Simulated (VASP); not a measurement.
# ZnPt (Cmmm) in VASP: further runs

The runs below take ZnPt through single point, with PBEsol.

All numbers are computed with VASP 6.6.1; they aren't measurements. Logs are shortened: lines on timing, memory, paths and dates and some standing lists are left out, and cuts for length are marked.

### Step 1. The cell of the first run

The structure is orthorhombic, space group Cmmm (No. 65). The conventional cell has a = 3.974 Å, b = 4.126 Å, c = 3.510 Å, α = 90.00°, β = 90.00°, γ = 90.00°. Within 3.6 Å of Zn (site symmetry mmm) lie 8 Pt at 2.65 to 2.71 Å and 6 Zn at 2.86 to 3.51 Å. Within 3.6 Å of Pt (site symmetry mmm) lie 8 Zn at 2.65 to 2.71 Å and 6 Pt at 2.86 to 3.51 Å.

### Step 2. Single point, PBEsol (strain +0.0375 x Voigt [0, 0, 0, 0, 0, 1])

INCAR

```
  PREC = Accurate
  ENCUT = 520
  EDIFF = 1E-7
  ISMEAR = 0
  SIGMA = 0.15
  LREAL = F
  LASPH = T
  NELM = 100
  ALGO = Fast
  ISIF = 2
  LWAVE = F
  LCHARG = F
  GGA = PS
  NBANDS = 18
```

KPOINTS

```
regular mesh
0
Gamma
  16 16 14
```

POSCAR

```
ZnPt
1.0
    2.8640000000      0.0537000000      0.0000000000
    0.0537000000      2.8640000000      0.0000000000
    0.0000000000      0.0000000000      3.5100000000
Zn Pt
1 1
Direct
    0.5000000000      0.5000000000      0.5000000000
    0.0000000000      0.0000000000      0.0000000000
```

Potentials or basis: VASP PAW PBE potentials, release 64 (Zn, Pt).

Started as:

```
$ cat potpaw_PBE.64/Zn/POTCAR potpaw_PBE.64/Pt/POTCAR > POTCAR
$ mpirun -np 1 vasp_std > vasp.out
```

OUTCAR:

```text
PREC = Accurate
   ENCUT = 520
   EDIFF = 1E-7
   ISMEAR = 0
   LREAL = F
   LASPH = T
   NELM = 100
   ISIF = 2
   GGA = PS

 ion  position               nearest neighbor table
   1  0.500  0.500  0.500-   2 2.65   2 2.65   2 2.65   2 2.65   2 2.71   2 2.71   2 2.71   2 2.71

   2  0.000  0.000  0.000-   1 2.65   1 2.65   1 2.65   1 2.65   1 2.71   1 2.71   1 2.71   1 2.71

  LATTYP: Found a base centered orthorhombic cell.
 ALAT       =     3.9743643743
 B/A-ratio  =     1.0382165605
 C/A-ratio  =     0.8831600904

  Lattice vectors:

 A1 = (  -0.0537000000,  -2.8640000000,   0.0000000000)
 A2 = (   2.8640000000,   0.0537000000,   0.0000000000)
 A3 = (   0.0000000000,   0.0000000000,   3.5100000000)

Analysis of symmetry for initial positions (statically):
=====================================================================
 Subroutine PRICEL returns:
 Original cell was already a primitive cell.

 Routine SETGRP: Setting up the symmetry group for a
 base centered orthorhombic supercell.

 Subroutine GETGRP returns: Found  8 space group operations
 (whereof  8 operations were pure point group operations)
 out of a pool of  8 trial point group operations.

The static configuration has the point symmetry D_2h.

Analysis of symmetry for dynamics (positions and initial velocities):
=====================================================================
 Subroutine PRICEL returns:
 Original cell was already a primitive cell.

 Routine SETGRP: Setting up the symmetry group for a
 base centered orthorhombic supercell.

 Subroutine GETGRP returns: Found  8 space group operations
 (whereof  8 operations were pure point group operations)
 out of a pool of  8 trial point group operations.

The dynamic configuration has the point symmetry D_2h.

 Subroutine INISYM returns: Found  8 space group operations
 (whereof  8 operations are pure point group operations),
 and found     1 'primitive' translations

----------------------------------------------------------------------------------------

                                     Primitive cell

  volume of cell :      28.7806

  direct lattice vectors                    reciprocal lattice vectors
     2.864000000  0.053700000  0.000000000     0.349284807 -0.006549090  0.000000000
     0.053700000  2.864000000  0.000000000    -0.006549090  0.349284807  0.000000000
     0.000000000  0.000000000  3.510000000     0.000000000  0.000000000  0.284900285

  length of vectors
     2.864503393  2.864503393  3.510000000     0.349346199  0.349346199  0.284900285

  position of ions in fractional coordinates (direct lattice)
     0.500000000  0.500000000  0.500000000
     0.000000000  0.000000000  0.000000000

  ion indices of the primitive-cell ions
   primitive index   ion index
                 1           1
                 2           2

----------------------------------------------------------------------------------------

 KPOINTS: regular mesh

Automatic generation of k-mesh.
 Grid dimensions read from file:
 generate k-points for:   16   16   14

 Generating k-lattice:

  Cartesian coordinates                     Fractional coordinates (reciprocal lattice)
     0.021830300 -0.000409318  0.000000000     0.062500000  0.000000000  0.000000000
    -0.000409318  0.021830300  0.000000000     0.000000000  0.062500000  0.000000000
     0.000000000  0.000000000  0.020350020     0.000000000  0.000000000  0.071428571

  Length of vectors
     0.021834137  0.021834137  0.020350020

  Shift w.r.t. Gamma in fractional coordinates (k-lattice)
     0.000000000  0.000000000  0.000000000

 Subroutine IBZKPT returns following result:
 ===========================================

 Found    584 irreducible k-points:

 Following reciprocal coordinates:
            Coordinates               Weight
  0.000000  0.000000  0.000000      1.000000
  0.062500 -0.000000  0.000000      4.000000
  0.125000 -0.000000  0.000000      4.000000
  0.187500 -0.000000  0.000000      4.000000
  0.250000 -0.000000  0.000000      4.000000
  0.312500  0.000000  0.000000      4.000000
[... 16 lines left out ...]
 -0.125000  0.062500  0.000000      4.000000
 -0.062500  0.062500  0.000000      2.000000
 [... further k-points ...]
   k-points           NKPTS =    584   k-points in BZ     NKDIM =    584   number of bands    NBANDS=     18
   number of dos      NEDOS =    301   number of ions     NIONS =      2
   total plane-waves  NPLWV =  16128
   dimension x,y,z NGX =    24 NGY =   24 NGZ =   28
   dimension x,y,z NGXF=    48 NGYF=   48 NGZF=   56
   ions per type =               1   1
   NGX,Y,Z   is equivalent  to a cutoff of  13.93, 13.93, 13.26 a.u.
   NGXF,Y,Z  is equivalent  to a cutoff of  27.86, 27.86, 26.52 a.u.
 SYSTEM =  unknown system
   PREC   = accura    normal or accurate (medium, high low for compatibility)
   ISTART =      0    job   : 0-new  1-cont  2-samecut
   ICHARG =      2    charge: 1-file 2-atom 10-const
   ISPIN  =      1    spin polarized calculation?
   LNONCOLLINEAR =      F non collinear calculations
   LSORBIT =      F    spin-orbit coupling
   LASPH  =      T    aspherical Exc in radial PAW
   ENCUT  =  520.0 eV  38.22 Ry    6.18 a.u.   5.33  5.33  6.53*2*pi/ulx,y,z
   NELM   =    100;   NELMIN=  2; NELMDL= -5     # of ELM steps
   EDIFF  = 0.1E-06   stopping-criterion for ELM
   LREAL  =      F    real-space projection
   EDIFFG = 0.1E-05   stopping-criterion for IOM
   NSW    =      0    number of steps for IOM
   IBRION =     -1    ionic relax: 0-MD 1-quasi-New 2-CG
   NFREE  =      0    steps in history (QN), initial steepest desc. (CG)
   ISIF   =      2    stress and relaxation
   ISYM   =      2    0-nonsym 1-usesym 2-fastsym
   POTIM  = 0.5000    time-step for ionic-motion
   TEBEG  =    0.0;   TEEND  =   0.0 temperature during run
   PSTRESS=    0.0 pullay stress
   NELECT =      22.0000    total number of electrons
   NUPDOWN=      -1.0000    fix difference up-down
   EMIN   =  10.00;   EMAX   =-10.00  energy-range for DOS
   EFERMI =   0.00;   METHOD = LEGACY
   ISMEAR =     0;   SIGMA  =   0.15  broadening in eV -4-tet -1-fermi 0-gaus
   EFERMI_NEDOS =   21; number of points for ismear=-14 and -15
   IALGO  =     68    algorithm
   IMIX   =      4    mixing-type and parameters
     AMIX     =   0.40;   BMIX     =  1.00
     AMIX_MAG =   1.60;   BMIX_MAG =  1.00
  volume/ion in A,a.u.               =      14.39        97.11
  Fermi-wavevector in a.u.,A,eV,Ry     =   1.496864  2.828662 30.485225  2.240601
  Thomas-Fermi vector in A             =   2.608825
   LORBIT       =      0    0 simple, 1 ext, 2 COOP (PROOUT), +10 PAW based schemes
   GGA     = PS    functional components
   LHFCALC =     F    Hartree Fock is set to
   AEXX    =    0.0000 exact exchange contribution
   IVDW    =     0    specifies the selected vdW correction
   LEPSILON=     F    determine dielectric tensor
   LRPA    =     F    only Hartree local field effects (RPA)
 non-spin polarized calculation
 RMM-DIIS sequential band-by-band and
 Gauss-broadening in eV      SIGMA  =   0.15
  energy-cutoff  :      520.00
  volume of cell :       28.78
 maximum number of plane-waves:       793
 NGX is ok and might be reduce to    24
   NGX = 11   NGY = 11   NGZ = 13

 number of electron      22.0000010 magnetization

 Free energy of the ion-electron system (eV)
  ---------------------------------------------------
  ext. energy  EPLUGINS =         0.00000000
  ---------------------------------------------------
  free energy    TOTEN  =        -9.65871714 eV

  energy without entropy =       -9.65385383  energy(sigma->0) =       -9.65628548

 E-fermi :   7.1981     XC(G=0): -12.9728

 val. band max:        7.1966180750   @ k =   0.2500   0.2500   0.5000
 cond. band min:       7.2078563907   @ k =  -0.3125   0.1250   0.4286
 fundamental gap:      0.0112383157
 Fermi energy:         7.1980955557

 k-point     1 :       0.0000    0.0000    0.0000
  band No.  band energies     occupation
      1      -3.1919      2.00000
      2      -0.4734      2.00000
      3      -0.4156      2.00000
      4       0.2759      2.00000
      5       0.3855      2.00000
      6       0.5583      2.00000
[... 10 lines left out ...]
     17      22.7709      0.00000
     18      24.6610      0.00000

 k-point     2 :       0.0625   -0.0000    0.0000
  band No.  band energies     occupation
      1      -3.1055      2.00000
      2      -0.4478      2.00000
      3      -0.3934      2.00000
      4       0.2764      2.00000
      5       0.3841      2.00000
      6       0.5507      2.00000
[... 10 lines left out ...]
     17      23.2965      0.00000
     18      24.7111      0.00000

 k-point     3 :       0.1250   -0.0000    0.0000
  band No.  band energies     occupation
      1      -2.8503      2.00000
      2      -0.3856      2.00000
      3      -0.3200      2.00000
      4       0.2724      2.00000
      5       0.3858      2.00000
      6       0.5292      2.00000
[... 10 lines left out ...]
     17      24.7575      0.00000
     18      24.9174      0.00000

 k-point     4 :       0.1875   -0.0000    0.0000
  band No.  band energies     occupation
      1      -2.4381      2.00000
      2      -0.3068      2.00000
      3      -0.1974      2.00000
      4       0.2547      2.00000
      5       0.4013      2.00000
      6       0.4974      2.00000
[... 375 lines left out ...]
      4       0.2748      2.00000
      5       0.3802      2.00000
      6       0.4962      2.00000
[... 10 lines left out ...]
     17      24.5121      0.00000
     18      26.5110      0.00000

 k-point    23 :      -0.1250    0.0625    0.0000
  band No.  band energies     occupation
      1      -2.7520      2.00000
      2      -0.3528      2.00000
      3      -0.3042      2.00000
      4       0.3063      2.00000
      5       0.3546      2.00000
      6       0.5262      2.00000
[... 10 lines left out ...]
     17      24.7706      0.00000
     18      24.8234      0.00000

 k-point    24 :      -0.0625    0.0625    0.0000
  band No.  band energies     occupation
      1      -3.0126      2.00000
      2      -0.4177      2.00000
      3      -0.3741      2.00000
      4       0.2990      2.00000
      5       0.3642      2.00000
      6       0.5457      2.00000
[... 10 lines left out ...]
     17      23.3777      0.00000
     18      24.7554      0.00000

 [... further k-points ...]

------------------------ aborting loop because EDIFF is reached ----------------------------------------

  FORCE on cell =-STRESS in cart. coord.  units (eV):
  Direction    XX          YY          ZZ          XY          YZ          ZX
  --------------------------------------------------------------------------------------
  -------------------------------------------------------------------------------------
  Total       -0.9732394     -0.9732394     -0.8920333     -0.3825783      0.0000000      0.0000000
  in kB      -54.1788564    -54.1788564    -49.6582292    -21.2975898      0.0000000      0.0000000
  external PRESSURE =     -52.6719806 kB  Pullay stress =       0.0000000 kB

 VOLUME and BASIS-vectors are now :
 -----------------------------------------------------------------------------
  energy-cutoff  :      520.00
  volume of cell :       28.78
      direct lattice vectors                 reciprocal lattice vectors
     2.864000000  0.053700000  0.000000000     0.349284807 -0.006549090  0.000000000
     0.053700000  2.864000000  0.000000000    -0.006549090  0.349284807  0.000000000
     0.000000000  0.000000000  3.510000000     0.000000000  0.000000000  0.284900285

 POSITION                                       TOTAL-FORCE (eV/Angst)
 -----------------------------------------------------------------------------------
      1.45885      1.45885      1.75500        -0.000000      0.000000      0.000000
      0.00000      0.00000      0.00000         0.000000      0.000000      0.000000
 -----------------------------------------------------------------------------------
    total drift:                                0.000000      0.000000     -0.000000

  FREE ENERGIE OF THE ION-ELECTRON SYSTEM (eV)
  ---------------------------------------------------
  free  energy   TOTEN  =        -9.6587171354 eV

  energy  without entropy=       -9.6538538310  energy(sigma->0) =       -9.65628548
```

Wall time 5.6 min (1 thread of Oxide Virtual Turin-like, shared host); peak memory 0.37 GiB.

What came out:

```yaml
Free_energy: -9.6587 eV
Pressure: -5.3 GPa
Band_gap_on_the_k_mesh: zero (bands 11 and 12 overlap by 4.65 eV)
```

Caveat: the cell differs from its parent crystal (strain +0.0375 x Voigt [0, 0, 0, 0, 0, 1]); the cell stands under tension; the PAW data sets were made with another functional, which shifts forces and pressure a little; spin-orbit coupling is left out, which moves the levels of the heavy elements.

### Step 3. Single point, PBEsol (strain +0.0125 x Voigt [0, 0, 0, 0, 0, 1])

INCAR

```
SYSTEM = ZnPt
  PREC = Accurate
  ENCUT = 520
  EDIFF = 1E-6
  ISMEAR = 0
  SIGMA = 0.15
  LREAL = .False.
  LASPH = .True.
  NELM = 100
  ALGO = Fast
  ISIF = 2
  LWAVE = .False.
  LCHARG = .False.
  GGA = PS
  NBANDS = 18
```

KPOINTS

```
Automatic mesh
0
Gamma
  16 16 14
  0 0 0
```

POSCAR

```
ZnPt
1.0
    2.8640000000      0.0179000000      0.0000000000
    0.0179000000      2.8640000000      0.0000000000
    0.0000000000      0.0000000000      3.5100000000
Zn Pt
1 1
Direct
    0.5000000000      0.5000000000      0.5000000000
    0.0000000000      0.0000000000      0.0000000000
```

Potentials or basis: VASP PAW PBE potentials, release 64 (Zn, Pt).

Started as:

```
$ cat potpaw_PBE.64/Zn/POTCAR potpaw_PBE.64/Pt/POTCAR > POTCAR
$ mpirun -np 1 vasp_std > vasp.out
```

Wall time 5.1 min (1 thread of Oxide Virtual Turin-like, shared host); peak memory 0.37 GiB.

Results (log left out):

- Free energy: -9.6648 eV
- Pressure: -5.3 GPa
- Band gap on the k mesh: zero (bands 11 and 12 overlap by 4.70 eV)

Stress tensor (GPa, compression positive):
```
-5.39 -0.70  0.00
-0.70 -5.39  0.00
 0.00  0.00 -5.14
```

Levels at points of the mesh, in eV from the Fermi level:
| k point | band 9 | band 10 | band 11 | band 12 | band 13 | band 14 |
| --- | --- | --- | --- | --- | --- | --- |
| (0.00, 0.00, 0.00) | -1.48 | -1.48 | -0.91 | 2.44 | 8.36 | 8.39 |
| (0.50, 0.00, 0.00) | -4.13 | -2.61 | -1.58 | 1.17 | 9.11 | 9.72 |
| (0.50, 0.50, 0.00) | -2.50 | -0.49 | -0.29 | 0.19 | 5.03 | 5.60 |
| (0.00, 0.00, 0.50) | -2.41 | -2.35 | -1.88 | -0.98 | 12.38 | 13.67 |
| (0.50, 0.00, 0.50) | -1.87 | -1.55 | -1.31 | -1.18 | 3.07 | 4.21 |
| (0.50, 0.50, 0.50) | -1.26 | 0.21 | 2.73 | 5.01 | 5.23 | 5.52 |

Caveat: the cell differs from its parent crystal (strain +0.0125 x Voigt [0, 0, 0, 0, 0, 1]); the cell stands under tension; the PAW data sets were made with another functional, which shifts forces and pressure a little; spin-orbit coupling is left out, which moves the levels of the heavy elements.

The gap in the log of VASP goes by the Fermi energy; the results here count the filled bands.